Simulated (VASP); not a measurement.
# GaIr (P4/mmm) in VASP: notebook, part 2 of 2

VASP 6.6.1.

### Step 4. Single point, r2SCAN (strain -0.040 along x and y, +0.000 along z)

File POSCAR:

```
GaIr
1.0
    2.8838400000      0.0000000000      0.0000000000
    0.0000000000      2.8838400000      0.0000000000
    0.0000000000      0.0000000000      3.0040000000
Ga Ir
1 1
Direct
    0.0000000000      0.0000000000      0.0000000000
    0.5000000000      0.5000000000      0.5000000000
```

File INCAR.step1:

```
SYSTEM = GaIr
PREC = Accurate
ENCUT = 520
ISMEAR = 0
SIGMA = 0.15
LREAL = .FALSE.
LASPH = .TRUE.
NELM = 100
NBANDS = 18
GGA = PE
ALGO = Normal
EDIFF = 1E-4
LWAVE = .TRUE.
LCHARG = .FALSE.
```

File INCAR.step2:

```
SYSTEM = GaIr
PREC = Accurate
ENCUT = 520
EDIFF = 1E-6
ISMEAR = 0
SIGMA = 0.15
LREAL = .FALSE.
LASPH = .TRUE.
NELM = 100
ALGO = Normal
ISIF = 2
LWAVE = .FALSE.
LCHARG = .TRUE.
METAGGA = R2SCAN
LMIXTAU = .TRUE.
LELF = .TRUE.
LVHAR = .TRUE.
NBANDS = 18
ISTART = 1
```

File KPOINTS:

```
regular mesh
0
G
  16 16 16
  0 0 0
```

Potentials or basis: VASP PAW PBE potentials, release 64 (Ga_d, Ir).

The run is started by

```
$ cat potpaw_PBE.64/Ga_d/POTCAR potpaw_PBE.64/Ir/POTCAR > POTCAR
$ cp INCAR.step1 INCAR
$ mpirun -np 1 vasp_std > vasp.out
$ cp INCAR.step2 INCAR
$ mpirun -np 1 vasp_std > vasp.out
```

OUTCAR:

```text
SYSTEM = GaIr
   PREC = Accurate
   ENCUT = 520
   EDIFF = 1E-6
   ISMEAR = 0
   LREAL = .FALSE.
   LASPH = .TRUE.
   NELM = 100
   ISIF = 2
   METAGGA = R2SCAN
   ISTART = 1

 ion  position               nearest neighbor table
   1  0.000  0.000  0.000-   2 2.53   2 2.53   2 2.53   2 2.53   2 2.53   2 2.53   2 2.53   2 2.53

   2  0.500  0.500  0.500-   1 2.53   1 2.53   1 2.53   1 2.53   1 2.53   1 2.53   1 2.53   1 2.53

  LATTYP: Found a simple tetragonal cell.
 ALAT       =     2.8838400000
 C/A-ratio  =     1.0416666667

  Lattice vectors:

 A1 = (   2.8838400000,   0.0000000000,   0.0000000000)
 A2 = (   0.0000000000,   2.8838400000,   0.0000000000)
 A3 = (   0.0000000000,   0.0000000000,   3.0040000000)

Analysis of symmetry for initial positions (statically):
=====================================================================
 Subroutine PRICEL returns:
 Original cell was already a primitive cell.

 Routine SETGRP: Setting up the symmetry group for a
 simple tetragonal supercell.

 Subroutine GETGRP returns: Found 16 space group operations
 (whereof 16 operations were pure point group operations)
 out of a pool of 16 trial point group operations.

The static configuration has the point symmetry D_4h.

Analysis of symmetry for dynamics (positions and initial velocities):
=====================================================================
 Subroutine PRICEL returns:
 Original cell was already a primitive cell.

 Routine SETGRP: Setting up the symmetry group for a
 simple tetragonal supercell.

 Subroutine GETGRP returns: Found 16 space group operations
 (whereof 16 operations were pure point group operations)
 out of a pool of 16 trial point group operations.

The dynamic configuration has the point symmetry D_4h.

 Subroutine INISYM returns: Found 16 space group operations
 (whereof 16 operations are pure point group operations),
 and found     1 'primitive' translations

----------------------------------------------------------------------------------------

[... 113 lines left out ...]
  volume/ion in A,a.u.               =      12.49        84.30
  Fermi-wavevector in a.u.,A,eV,Ry     =   1.569164  2.965290 33.501290  2.462275
  Thomas-Fermi vector in A             =   2.671087
   LORBIT       =      0    0 simple, 1 ext, 2 COOP (PROOUT), +10 PAW based schemes
   METAGGA = R2SCAN    functional components
   LHFCALC =     F    Hartree Fock is set to
   AEXX    =    0.0000 exact exchange contribution
   IVDW    =     0    specifies the selected vdW correction
   LEPSILON=     F    determine dielectric tensor
   LRPA    =     F    only Hartree local field effects (RPA)
 non-spin polarized calculation
 Gauss-broadening in eV      SIGMA  =   0.15
  energy-cutoff  :      520.00
  volume of cell :       24.98
 maximum number of plane-waves:       699
 NGX is ok and might be reduce to    24
   NGX = 11   NGY = 11   NGZ = 11

 number of electron      22.0000010 magnetization

 Free energy of the ion-electron system (eV)
  ---------------------------------------------------
  ext. energy  EPLUGINS =         0.00000000
  ---------------------------------------------------
  free energy    TOTEN  =       -64.43837965 eV

  energy without entropy =      -64.43072745  energy(sigma->0) =      -64.43455355

 E-fermi :  11.3484     XC(G=0): -15.5235

 val. band max:       11.3419500684   @ k =   0.1250   0.0000   0.3750
 cond. band min:      11.3754270718   @ k =   0.1875   0.1250   0.5000
 fundamental gap:      0.0334770034
 Fermi energy:        11.3483686646

 k-point     1 :       0.0000    0.0000    0.0000
  band No.  band energies     occupation
      1      -5.2239      2.00000
      2      -5.1900      2.00000
      3      -4.8549      2.00000
      4      -4.8549      2.00000
      5      -4.8275      2.00000
      6      -3.2059      2.00000
[... 481 lines left out ...]
      5      -4.8389      2.00000
      6       1.9536      2.00000
[... 10 lines left out ...]
     17      23.8893      0.00000
     18      27.0793      0.00000

 [... further k-points ...]

------------------------ aborting loop because EDIFF is reached ----------------------------------------

  FORCE on cell =-STRESS in cart. coord.  units (eV):
  Direction    XX          YY          ZZ          XY          YZ          ZX
  --------------------------------------------------------------------------------------
  -------------------------------------------------------------------------------------
  Total        5.4164311      5.4164311      5.2221035      0.0000000      0.0000000      0.0000000
  in kB      347.3613991    347.3613991    334.8989636      0.0000000      0.0000000      0.0000000
  external PRESSURE =     343.2072539 kB  Pullay stress =       0.0000000 kB

 VOLUME and BASIS-vectors are now :
 -----------------------------------------------------------------------------
  energy-cutoff  :      520.00
  volume of cell :       24.98
      direct lattice vectors                 reciprocal lattice vectors
     2.883840000  0.000000000  0.000000000     0.346759876  0.000000000  0.000000000
     0.000000000  2.883840000  0.000000000     0.000000000  0.346759876  0.000000000
     0.000000000  0.000000000  3.004000000     0.000000000  0.000000000  0.332889481

 POSITION                                       TOTAL-FORCE (eV/Angst)
 -----------------------------------------------------------------------------------
      0.00000      0.00000      0.00000         0.000000      0.000000      0.000000
      1.44192      1.44192      1.50200         0.000000      0.000000      0.000000
 -----------------------------------------------------------------------------------
    total drift:                                0.000000      0.000000     -0.000000

  FREE ENERGIE OF THE ION-ELECTRON SYSTEM (eV)
  ---------------------------------------------------
  free  energy   TOTEN  =       -64.4383796521 eV

  energy  without entropy=      -64.4307274547  energy(sigma->0) =      -64.43455355
```

Run time: 5.4 min. Hardware: 1 thread of Intel Xeon 6975P-C (Granite Rapids), shared host; peak memory 0.31 GiB.

What came out:

```
Free energy            : -64.4384 eV
Pressure               : 34.3 GPa
Band gap on the k mesh : zero (bands 11 and 12 overlap by 1.10 eV)
```

Caveat: the cell differs from its parent crystal (strain -0.040 along x and y, +0.000 along z); the cell stands under pressure; the PAW data sets were made with another functional, which shifts forces and pressure a little; spin-orbit coupling is left out, which moves the levels of the heavy elements.

### Step 5. Single point, r2SCAN (strain -0.040 along x and y, +0.040 along z)

POSCAR, as its differences from that of step 4:

```diff
@@ -4,3 +4,3 @@
     0.0000000000      2.8838400000      0.0000000000
-    0.0000000000      0.0000000000      3.0040000000
+    0.0000000000      0.0000000000      3.1241600000
 Ga Ir
```

File INCAR.step1:

```
PREC = Accurate
ENCUT = 520
ISMEAR = 0
SIGMA = 0.15
LREAL = False
LASPH = True
NELM = 60
NBANDS = 18
GGA = PE
ALGO = Normal
EDIFF = 1E-4
LWAVE = True
LCHARG = False
```

File INCAR.step2:

```
PREC = Accurate
ENCUT = 520
EDIFF = 1E-7
ISMEAR = 0
SIGMA = 0.15
LREAL = False
LASPH = True
NELM = 60
ALGO = Normal
ISIF = 2
LWAVE = False
LCHARG = False
METAGGA = R2SCAN
LMIXTAU = True
NBANDS = 18
ISTART = 1
```

File KPOINTS:

```
Automatic mesh
0
Gamma
  16 16 16
```

The run is started by

```
$ cat potpaw_PBE.64/Ga_d/POTCAR potpaw_PBE.64/Ir/POTCAR > POTCAR
$ cp INCAR.step1 INCAR
$ mpirun -np 1 vasp_std > vasp.out
$ cp INCAR.step2 INCAR
$ mpirun -np 1 vasp_std > vasp.out
```

It took 5.6 min on 1 thread of Intel Xeon 6975P-C (Granite Rapids), shared host; peak memory 0.31 GiB.

The run converged. Its results:

| Property | Result |
| --- | --- |
| Free energy | -64.5981 eV |
| Pressure | 20.0 GPa |
| Band gap on the k mesh | zero (bands 11 and 12 overlap by 1.50 eV) |

Stress tensor (GPa, compression positive):
```
20.89  0.00  0.00
 0.00 20.89  0.00
 0.00  0.00 18.36
```

Levels at points of the mesh, in eV from the Fermi level:
```csv
k point,band 9,band 10,band 11,band 12,band 13,band 14
"(0.00, 0.00, 0.00)",-1.47,-1.47,-1.02,2.70,5.34,5.34
"(0.50, 0.00, 0.00)",-4.57,-3.51,-1.38,1.31,8.87,10.99
"(0.50, 0.50, 0.00)",-3.32,-3.15,-3.15,0.67,4.56,4.60
"(0.00, 0.00, 0.50)",-3.41,-3.41,-1.02,-0.41,9.62,12.62
"(0.50, 0.00, 0.50)",-3.50,-2.64,-2.28,-0.15,3.46,4.39
"(0.50, 0.50, 0.50)",-0.99,-0.08,0.74,3.85,4.01,4.01
```

Caveat: the cell differs from its parent crystal (strain -0.040 along x and y, +0.040 along z); the cell stands under pressure; the PAW data sets were made with another functional, which shifts forces and pressure a little; spin-orbit coupling is left out, which moves the levels of the heavy elements.

### Step 6. Single point, r2SCAN (strain +0.000 along x and y, -0.040 along z)

File POSCAR:

```
GaIr
1.0
    3.0040000000      0.0000000000      0.0000000000
    0.0000000000      3.0040000000      0.0000000000
    0.0000000000      0.0000000000      2.8838400000
Ga Ir
1 1
Direct
    0.0000000000      0.0000000000      0.0000000000
    0.5000000000      0.5000000000      0.5000000000
```

File INCAR.step1:

```
ALGO = Normal
EDIFF = 1E-4
ENCUT = 520
GGA = PE
ISMEAR = 0
LASPH = T
LCHARG = F
LREAL = F
LWAVE = T
NBANDS = 18
NELM = 100
PREC = Accurate
SIGMA = 0.15
```

File INCAR.step2:

```
ALGO = Normal
EDIFF = 1E-6
ENCUT = 520
ISIF = 2
ISMEAR = 0
ISTART = 1
LASPH = T
LCHARG = F
LMIXTAU = T
LREAL = F
LWAVE = F
METAGGA = R2SCAN
NBANDS = 18
NELM = 100
PREC = Accurate
SIGMA = 0.15
```

File KPOINTS:

```
k-points
0
Gamma
  16 16 16
```

Potentials or basis: VASP PAW PBE potentials, release 64 (Ga_d, Ir).

The run is started by

```
$ cat potpaw_PBE.64/Ga_d/POTCAR potpaw_PBE.64/Ir/POTCAR > POTCAR
$ cp INCAR.step1 INCAR
$ mpirun -np 1 vasp_std > vasp.out
$ cp INCAR.step2 INCAR
$ mpirun -np 1 vasp_std > vasp.out
```

Wall time 4.8 min (1 thread of Intel Xeon 6975P-C (Granite Rapids), shared host); peak memory 0.31 GiB.

Results (log left out):

| Property | Result |
| --- | --- |
| Free energy | -64.5960 eV |
| Pressure | 19.4 GPa |
| Band gap on the k mesh | zero (bands 11 and 12 overlap by 1.08 eV) |

Stress tensor (GPa, compression positive):
```
16.67  0.00  0.00
 0.00 16.67  0.00
 0.00  0.00 24.89
```

Levels at points of the mesh, in eV from the Fermi level:
```tsv
k point	band 9	band 10	band 11	band 12	band 13	band 14
(0.00, 0.00, 0.00)	-1.90	-1.61	-1.61	3.64	3.64	5.04
(0.50, 0.00, 0.00)	-4.37	-3.78	-1.58	0.06	8.97	11.69
(0.50, 0.50, 0.00)	-4.11	-2.79	-2.79	-0.38	2.82	4.08
(0.00, 0.00, 0.50)	-4.39	-4.39	-1.82	0.97	8.91	11.89
(0.50, 0.00, 0.50)	-3.70	-3.27	-3.09	-0.07	3.61	4.19
(0.50, 0.50, 0.50)	-1.35	-0.22	0.16	3.54	3.54	3.68
```

Caveat: the cell differs from its parent crystal (strain +0.000 along x and y, -0.040 along z); the stress differs along the axes, from 17 to 25 GPa; the PAW data sets were made with another functional, which shifts forces and pressure a little; spin-orbit coupling is left out, which moves the levels of the heavy elements.

### Step 7. Summary

| cell | gap on the mesh (eV) | pressure (GPa) |
| --- | --- | --- |
| a = 3.244, b = 3.244, c = 3.004 Å, 2 atoms | none | -22.2 |
| a = 3.124, b = 3.124, c = 3.244 Å, 2 atoms | none | -22.9 |
| a = 2.884, b = 2.884, c = 3.004 Å, 2 atoms | none | 34.3 |
| a = 2.884, b = 2.884, c = 3.124 Å, 2 atoms | none | 20.0 |
| a = 3.004, b = 3.004, c = 2.884 Å, 2 atoms | none | 19.4 |

Alike in all rows: task single point; level r2SCAN; potentials or basis VASP PAW PBE potentials, release 64 (Ga_d, Ir); no spin polarisation; k mesh 16 × 16 × 16; cutoff (eV) 520; smearing gaussian 0.15 eV.

Caveats: the PAW data sets were made with another functional, which shifts forces and pressure a little; spin-orbit coupling is left out, which moves the levels of the heavy elements; the cell stands under pressure (at least some runs); the stress differs along the axes, from -25 to -16 GPa (at least some runs); the cell stands under tension (at least some runs); the stress differs along the axes, from 17 to 25 GPa (at least some runs).

Absolute energies hang on the potentials; compare differences alone.

The gap in the log of VASP goes by the Fermi energy; the results here count the filled bands.